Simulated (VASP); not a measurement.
# In15SiO24 (a cell with a defect) in VASP: single point with PBE

Aim: the single point of In15SiO24 (a cell with a defect) with PBE.

Program: VASP 6.6.1. These are calculated values, not measurements. Logs are shortened: lines on timing, memory, paths and dates and some standing lists are left out, and cuts for length are marked.

## (1) The cell of the first run

The cell holds a defect, 40 atoms: a = 8.910 Å, b = 8.910 Å, c = 8.910 Å, α = 109.47°, β = 109.47°, γ = 109.47°.

## (2) Single point, PBE

The input, INCAR:

```
SYSTEM = In15SiO24
  PREC = Accurate
  ENCUT = 520
  EDIFF = 1E-6
  ISMEAR = -1
  SIGMA = 0.01
  LREAL = Auto
  LASPH = .True.
  NELM = 120
  ALGO = Normal
  ISIF = 2
  LWAVE = .False.
  LCHARG = .True.
  GGA = PE
  LELF = .True.
  LVHAR = .True.
  NBANDS = 198
  NELECT = 342.0
  GGA_COMPAT = .False.
```

The input, KPOINTS:

```
Automatic mesh
0
Gamma
  1 1 1
  0.25 0.25 0.25
```

The input, POSCAR:

```
In15SiO24
1.0
   -5.1442825144      5.1442825144      5.1442825144
    5.1442825144     -5.1442825144      5.1442825144
    5.1442825144      5.1442825144     -5.1442825144
In Si O
15 1 24
Direct
    0.2834259098      0.5345959331      0.7399589826
    0.7162261250      0.4654439827      0.2601404626
   -0.0001776173      0.5000148097      0.0000386028
   -0.0001617857      0.0000101410      0.5000570615
    0.7396950045      0.2835977608      0.5345939717
    0.2598760466      0.7163942498      0.4654435523
    0.7816696827      0.0253661285      0.7467317193
    0.2179760365      0.9746789056      0.2533630249
    0.5343920247      0.7399349961      0.2836376047
    0.7465038896      0.7818416561      0.0253895827
    0.4998175991      0.0000092875      0.0000281363
    0.2531411300      0.2181751713      0.9747011427
    0.4652491037      0.2601246080      0.7164385138
    0.9744588566      0.2533228612      0.2182089068
    0.0251732811      0.7466988065      0.7818918154
    0.4998318206      0.5000469174      0.5000393256
    0.5475721174      0.7384014583      0.5467853043
    0.7381986748      0.5467779027      0.5478170688
    0.5062134050      0.2442667421      0.9703754728
    0.7671618877      0.7200229228      0.2637061589
    0.2614457603      0.4532696384      0.4523101311
    0.2707877087      0.0000779440      0.0417466778
    0.4530795335      0.4522819559      0.2616517254
    0.9581490921      0.7290836202      1.0000095983
    0.7361659923      0.2326658556      0.2800373954
    0.9701644684      0.5064022945      0.2442993406
    0.2441027235      0.9703732477      0.5064450897
    0.0415339951      0.2709700918      0.0001190667
    0.0294767070      0.4936120065      0.7557718611
    0.7288492636      0.9999501957      0.9583334174
    0.2798059772      0.7363640506      0.2326912628
    0.9997491185      0.9582835993      0.7290631015
    0.7198435749      0.2636869865      0.7674048026
    0.2634498719      0.7673567527      0.7200361777
    0.2324654230      0.2800104670      0.7364165732
    0.4934235492      0.7557469840      0.0296859399
   -0.0001481937      0.0417010972      0.2710118751
    0.7555504445      0.0296641762      0.4936522037
    0.5465833121      0.5477590492      0.7384361237
    0.4520620149      0.2616281874      0.4532820443
```

Potentials or basis: VASP PAW PBE potentials, release 64 (In_d, Si, O).

On the command line:

```bash
$ cat potpaw_PBE.64/In_d/POTCAR potpaw_PBE.64/Si/POTCAR potpaw_PBE.64/O/POTCAR > POTCAR
$ mpirun -np 1 vasp_std > vasp.out
```

OUTCAR:

```text
SYSTEM = In15SiO24
   PREC = Accurate
   ENCUT = 520
   EDIFF = 1E-6
   ISMEAR = -1
   LREAL = Auto
   LASPH = .True.
   NELM = 120
   ISIF = 2
   GGA = PE
   NELECT = 342.0

 ion  position               nearest neighbor table
   1  0.283  0.535  0.740-  35 2.15  34 2.20  29 2.23  36 2.23  39 2.31  21 2.34  16 3.33  13 3.34
                             6 3.34  10 3.40  11 3.40  15 3.47  14 3.82   4 3.90   3 3.96   9 3.99
   2  0.716  0.465  0.260-  20 2.15  25 2.20  26 2.23  19 2.23  23 2.31  18 2.34  16 3.33   5 3.34
                             9 3.34  12 3.40  11 3.40  14 3.47  15 3.82   4 3.90   3 3.96   6 3.99
   3  1.000  0.500  0.000-  24 2.19  28 2.19  33 2.26  31 2.26  26 2.26  29 2.26  15 3.39  14 3.39
                             6 3.40   5 3.40   7 3.46   8 3.46  10 3.90  12 3.90   9 3.90  13 3.90
   4  1.000  0.000  0.500-  32 2.19  37 2.19  35 2.26  20 2.26  27 2.26  38 2.26   8 3.39   7 3.39
                            13 3.40   9 3.40  12 3.46  10 3.46  15 3.90  14 3.90   2 3.90   1 3.90
   5  0.740  0.284  0.535-  25 2.15  33 2.20  38 2.23  29 2.23  18 2.31  40 2.34  16 3.33  13 3.34
                             2 3.34  15 3.40   3 3.40   7 3.47   8 3.82  11 3.90   4 3.96   9 3.99
   6  0.260  0.716  0.465-  34 2.15  31 2.20  27 2.23  26 2.23  21 2.31  17 2.34  16 3.33   1 3.34
                             9 3.34  14 3.40   3 3.40   8 3.47   7 3.82  11 3.90   4 3.96   2 3.99
   7  0.782  0.025  0.747-  30 2.15  38 2.20  17 2.23  32 2.25  28 2.26  33 2.33   4 3.39   9 3.40
                            12 3.45  14 3.45   3 3.46   5 3.47   6 3.82  15 3.82  10 3.82  11 3.90
   8  0.218  0.975  0.253-  22 2.15  27 2.20  40 2.23  37 2.25  24 2.26  31 2.33   4 3.39  13 3.40
                            10 3.45  15 3.45   3 3.46   6 3.47   5 3.82  14 3.82  12 3.82  11 3.90
   9  0.534  0.740  0.284-  31 2.15  20 2.20  36 2.23  38 2.23  17 2.31  23 2.34  16 3.33   6 3.34
                             2 3.34   7 3.40   4 3.40  10 3.47  12 3.82   3 3.90  11 3.96   5 3.99
  10  0.747  0.782  0.025-  24 2.15  36 2.20  39 2.23  30 2.25  37 2.26  20 2.33  11 3.39   1 3.40
                             8 3.45  14 3.45   4 3.46   9 3.47  13 3.82  15 3.82   7 3.82   3 3.90
  11  0.500  0.000  0.000-  30 2.19  22 2.19  34 2.26  25 2.26  19 2.26  36 2.26  12 3.39  10 3.39
                             1 3.40   2 3.40  14 3.46  15 3.46   7 3.90   8 3.90   5 3.90   6 3.90
  12  0.253  0.218  0.975-  28 2.15  19 2.20  23 2.23  22 2.25  32 2.26  35 2.33  11 3.39   2 3.40
                             7 3.45  15 3.45   4 3.46  13 3.47   9 3.82   8 3.82  14 3.82   3 3.90
  13  0.465  0.260  0.716-  33 2.15  35 2.20  19 2.23  27 2.23  40 2.31  39 2.34  16 3.33   5 3.34
                             1 3.34   8 3.40   4 3.40  12 3.47  10 3.82   3 3.90  11 3.96   2 3.99
  14  0.974  0.253  0.218-  37 2.15  26 2.20  21 2.23  28 2.25  30 2.26  25 2.33   3 3.39   6 3.40
                             7 3.45  10 3.45  11 3.46   2 3.47   1 3.82   8 3.82  12 3.82   4 3.90
  15  0.025  0.747  0.782-  32 2.15  29 2.20  18 2.23  24 2.25  22 2.26  34 2.33   3 3.39   5 3.40
                             8 3.45  12 3.45  11 3.46   1 3.47   2 3.82  10 3.82   7 3.82   4 3.90
  16  0.500  0.500  0.500-  17 1.89  18 1.89  23 1.89  21 1.89  39 1.89  40 1.89   9 3.33   2 3.33
                             6 3.33   5 3.33  13 3.33   1 3.33
  17  0.548  0.738  0.547-  16 1.89   7 2.23   9 2.31   6 2.34
  18  0.738  0.547  0.548-  16 1.89  15 2.23   5 2.31   2 2.34
  19  0.506  0.244  0.970-  12 2.20  13 2.23   2 2.23  11 2.26
  20  0.767  0.720  0.264-   2 2.15   9 2.20   4 2.26  10 2.33
  21  0.261  0.453  0.452-  16 1.89  14 2.23   6 2.31   1 2.34
  22  0.271  0.000  0.042-   8 2.15  11 2.19  12 2.25  15 2.26
[... 16 lines left out ...]
  39  0.547  0.548  0.738-  16 1.89  10 2.23   1 2.31  13 2.34
  40  0.452  0.262  0.453-  16 1.89   8 2.23  13 2.31   5 2.34

  LATTYP: Found a body centered cubic cell.
 ALAT       =    10.2885650288

  Lattice vectors:

 A1 = (  -5.1442825144,   5.1442825144,   5.1442825144)
 A2 = (   5.1442825144,  -5.1442825144,   5.1442825144)
 A3 = (   5.1442825144,   5.1442825144,  -5.1442825144)

Analysis of symmetry for initial positions (statically):
=====================================================================
 Subroutine PRICEL returns:
 Original cell was already a primitive cell.

 Routine SETGRP: Setting up the symmetry group for a
 body centered cubic supercell.

 Subroutine GETGRP returns: Found  1 space group operations
 (whereof  1 operations were pure point group operations)
 out of a pool of 48 trial point group operations.

The static configuration has the point symmetry C_1 .

Analysis of symmetry for dynamics (positions and initial velocities):
=====================================================================
 Subroutine PRICEL returns:
 Original cell was already a primitive cell.

 Routine SETGRP: Setting up the symmetry group for a
 body centered cubic supercell.

 Subroutine GETGRP returns: Found  1 space group operations
 (whereof  1 operations were pure point group operations)
 out of a pool of 48 trial point group operations.

The dynamic configuration has the point symmetry C_1 .

[... 115 lines left out ...]
     0.097195284  0.000000000  0.097195284     0.000000000  1.000000000  0.000000000
     0.097195284  0.097195284  0.000000000     0.000000000  0.000000000  1.000000000

  Length of vectors
     0.137454889  0.137454889  0.137454889

  Shift w.r.t. Gamma in fractional coordinates (k-lattice)
     0.250000000  0.250000000  0.250000000

 Subroutine IBZKPT returns following result:
 ===========================================

 Found      1 irreducible k-points:

 Following reciprocal coordinates:
            Coordinates               Weight
  0.250000  0.250000  0.250000      2.000000
   k-points           NKPTS =      1   k-points in BZ     NKDIM =      1   number of bands    NBANDS=    198
   number of dos      NEDOS =    301   number of ions     NIONS =     40
   total plane-waves  NPLWV = 343000
   dimension x,y,z NGX =    70 NGY =   70 NGZ =   70
   dimension x,y,z NGXF=   140 NGYF=  140 NGZF=  140
   ions per type =              15   1  24
   NGX,Y,Z   is equivalent  to a cutoff of  13.06, 13.06, 13.06 a.u.
   NGXF,Y,Z  is equivalent  to a cutoff of  26.12, 26.12, 26.12 a.u.
 SYSTEM =  In15SiO24
   PREC   = accura    normal or accurate (medium, high low for compatibility)
   ISTART =      0    job   : 0-new  1-cont  2-samecut
   ICHARG =      2    charge: 1-file 2-atom 10-const
   ISPIN  =      1    spin polarized calculation?
   LNONCOLLINEAR =      F non collinear calculations
   LSORBIT =      F    spin-orbit coupling
   LASPH  =      T    aspherical Exc in radial PAW
   ENCUT  =  520.0 eV  38.22 Ry    6.18 a.u.  16.57 16.57 16.57*2*pi/ulx,y,z
   NELM   =    120;   NELMIN=  2; NELMDL= -5     # of ELM steps
   EDIFF  = 0.1E-05   stopping-criterion for ELM
   LREAL  =      T    real-space projection
   EDIFFG = 0.1E-04   stopping-criterion for IOM
   NSW    =      0    number of steps for IOM
   IBRION =     -1    ionic relax: 0-MD 1-quasi-New 2-CG
   NFREE  =      0    steps in history (QN), initial steepest desc. (CG)
   ISIF   =      2    stress and relaxation
   ISYM   =      2    0-nonsym 1-usesym 2-fastsym
   POTIM  = 0.5000    time-step for ionic-motion
   TEBEG  =    0.0;   TEEND  =   0.0 temperature during run
   PSTRESS=    0.0 pullay stress
   NELECT =     342.0000    total number of electrons
   NUPDOWN=      -1.0000    fix difference up-down
   EMIN   =  10.00;   EMAX   =-10.00  energy-range for DOS
   EFERMI =   0.00;   METHOD = LEGACY
   ISMEAR =    -1;   SIGMA  =   0.01  broadening in eV -4-tet -1-fermi 0-gaus
   EFERMI_NEDOS =   21; number of points for ismear=-14 and -15
   IALGO  =     38    algorithm
   IMIX   =      4    mixing-type and parameters
     AMIX     =   0.40;   BMIX     =  1.00
     AMIX_MAG =   1.60;   BMIX_MAG =  1.00
  volume/ion in A,a.u.               =      13.61        91.87
  Fermi-wavevector in a.u.,A,eV,Ry     =   1.401970  2.649339 26.742522  1.965520
  Thomas-Fermi vector in A             =   2.524778
   LORBIT       =      0    0 simple, 1 ext, 2 COOP (PROOUT), +10 PAW based schemes
   GGA     = PE    functional components
   LHFCALC =     F    Hartree Fock is set to
   AEXX    =    0.0000 exact exchange contribution
   IVDW    =     0    specifies the selected vdW correction
   LEPSILON=     F    determine dielectric tensor
   LRPA    =     F    only Hartree local field effects (RPA)
 non-spin polarized calculation
  energy-cutoff  :      520.00
  volume of cell :      544.55
 maximum number of plane-waves:     14672
 NGX is ok and might be reduce to    70
   NGX = 33   NGY = 33   NGZ = 33

 number of electron     341.9999956 magnetization

 Free energy of the ion-electron system (eV)
  ---------------------------------------------------
  ext. energy  EPLUGINS =         0.00000000
  ---------------------------------------------------
  free energy    TOTEN  =      -234.65390834 eV

  energy without entropy =     -234.65390834  energy(sigma->0) =     -234.65390834

 E-fermi :   5.1639     XC(G=0): -10.6669

 val. band max:        4.8549788741   @ k =   0.2500   0.2500   0.2500
 cond. band min:       8.0980161727   @ k =   0.2500   0.2500   0.2500
 fundamental gap:      3.2430372987
 Fermi energy:         5.1638526813

 k-point     1 :       0.2500    0.2500    0.2500
  band No.  band energies     occupation
      1     -13.0747      2.00000
      2     -12.4079      2.00000
      3     -12.3595      2.00000
      4     -12.3594      2.00000
      5     -12.0878      2.00000
      6     -12.0547      2.00000
[... 175 lines left out ...]
    182      10.3095      0.00000
    183      10.3096      0.00000
 [bands above 183 left out]

------------------------ aborting loop because EDIFF is reached ----------------------------------------

  FORCE on cell =-STRESS in cart. coord.  units (eV):
  Direction    XX          YY          ZZ          XY          YZ          ZX
  --------------------------------------------------------------------------------------
  -------------------------------------------------------------------------------------
  Total      -24.9402159    -24.9384171    -24.9319632      1.5715606      1.5698508      1.5690187
  in kB      -73.3797735    -73.3744809    -73.3554920      4.6238878      4.6188573      4.6164089
  external PRESSURE =     -73.3699155 kB  Pullay stress =       0.0000000 kB

 VOLUME and BASIS-vectors are now :
 -----------------------------------------------------------------------------
  energy-cutoff  :      520.00
  volume of cell :      544.55
      direct lattice vectors                 reciprocal lattice vectors
    -5.144282514  5.144282514  5.144282514     0.000000000  0.097195284  0.097195284
     5.144282514 -5.144282514  5.144282514     0.097195284  0.000000000  0.097195284
     5.144282514  5.144282514 -5.144282514     0.097195284  0.097195284  0.000000000

 POSITION                                       TOTAL-FORCE (eV/Angst)
 -----------------------------------------------------------------------------------
      5.09865      2.51447      0.40158        -0.003997     -0.006757     -0.007012
      0.04814      2.62833      4.74061         0.004520      0.005530      0.003910
     -2.57095      2.57135      7.71539        -0.007545      0.004724      0.006527
     -2.57096      7.71583      2.57107        -0.005265      0.002584      0.004273
      0.40381      5.09640      2.51400        -0.002403     -0.005337     -0.008009
      4.74283      0.04591      2.62784         0.006492      0.008709      0.007483
[... 32 lines left out ...]
      3.80477      3.79268      1.83088        -0.003007      0.009277      0.006588
      1.35217      3.31146      1.33961        -0.008644     -0.006698      0.004809
 -----------------------------------------------------------------------------------
    total drift:                               -0.024808      0.009841      0.019368

  FREE ENERGIE OF THE ION-ELECTRON SYSTEM (eV)
  ---------------------------------------------------
  free  energy   TOTEN  =      -234.6539083365 eV

  energy  without entropy=     -234.6539083365  energy(sigma->0) =     -234.65390834
```

It took 6.4 min on 1 thread of Intel Xeon (Emerald Rapids), shared host; peak memory 0.71 GiB.

Results:

| Property | Result |
| --- | --- |
| Free energy | -234.6539 eV |
| Largest force | 0.025 eV/Å |

Forces in eV/Å, atoms in the order of the input:
```
In  -0.004 -0.007 -0.007
In   0.005  0.006  0.004
In  -0.008  0.005  0.007
In  -0.005  0.003  0.004
In  -0.002 -0.005 -0.008
In   0.006  0.009  0.007
In   0.005  0.002 -0.010
In  -0.004 -0.003  0.008
In  -0.007 -0.005 -0.006
In  -0.012  0.003  0.001
In  -0.005  0.003  0.005
In   0.006 -0.009 -0.005
In   0.009  0.004  0.007
In  -0.004  0.010 -0.002
In   0.004 -0.007  0.006
Si  -0.001  0.002 -0.001
O    0.011  0.008 -0.005
O    0.006 -0.005  0.009
O   -0.013 -0.005  0.012
O   -0.013 -0.004  0.020
O   -0.007  0.002 -0.010
O    0.004  0.008  0.004
O    0.005 -0.010 -0.008
O   -0.004 -0.004 -0.009
O   -0.018  0.014  0.004
O    0.014 -0.015 -0.007
O   -0.004  0.011 -0.015
O    0.005  0.003  0.008
O   -0.011  0.014  0.004
O   -0.003 -0.008 -0.005
O    0.004 -0.020  0.014
O   -0.006 -0.004 -0.003
O   -0.003  0.019 -0.016
O    0.019 -0.015 -0.004
O    0.014  0.003 -0.019
O    0.015  0.004 -0.013
O    0.008  0.004  0.003
O    0.006 -0.013  0.015
O   -0.003  0.009  0.007
O   -0.009 -0.007  0.005
```

Levels at points of the mesh, in eV from the Fermi level:
```
           k point  band 169  band 170  band 171  band 172  band 173  band 174
(0.25, 0.25, 0.25)     -0.43     -0.43     -0.31      2.93      2.98      2.98
```

Caveat: the k points lie up to 0.86 Å⁻¹ apart, too coarse for converged energies, forces and pressures; the cell carries a net charge on a neutralising background, which shifts energy and pressure; the cell is charged against a uniform background, so pressure and absolute levels hang on convention; spin-orbit coupling is left out, which moves the levels of the heavy elements.
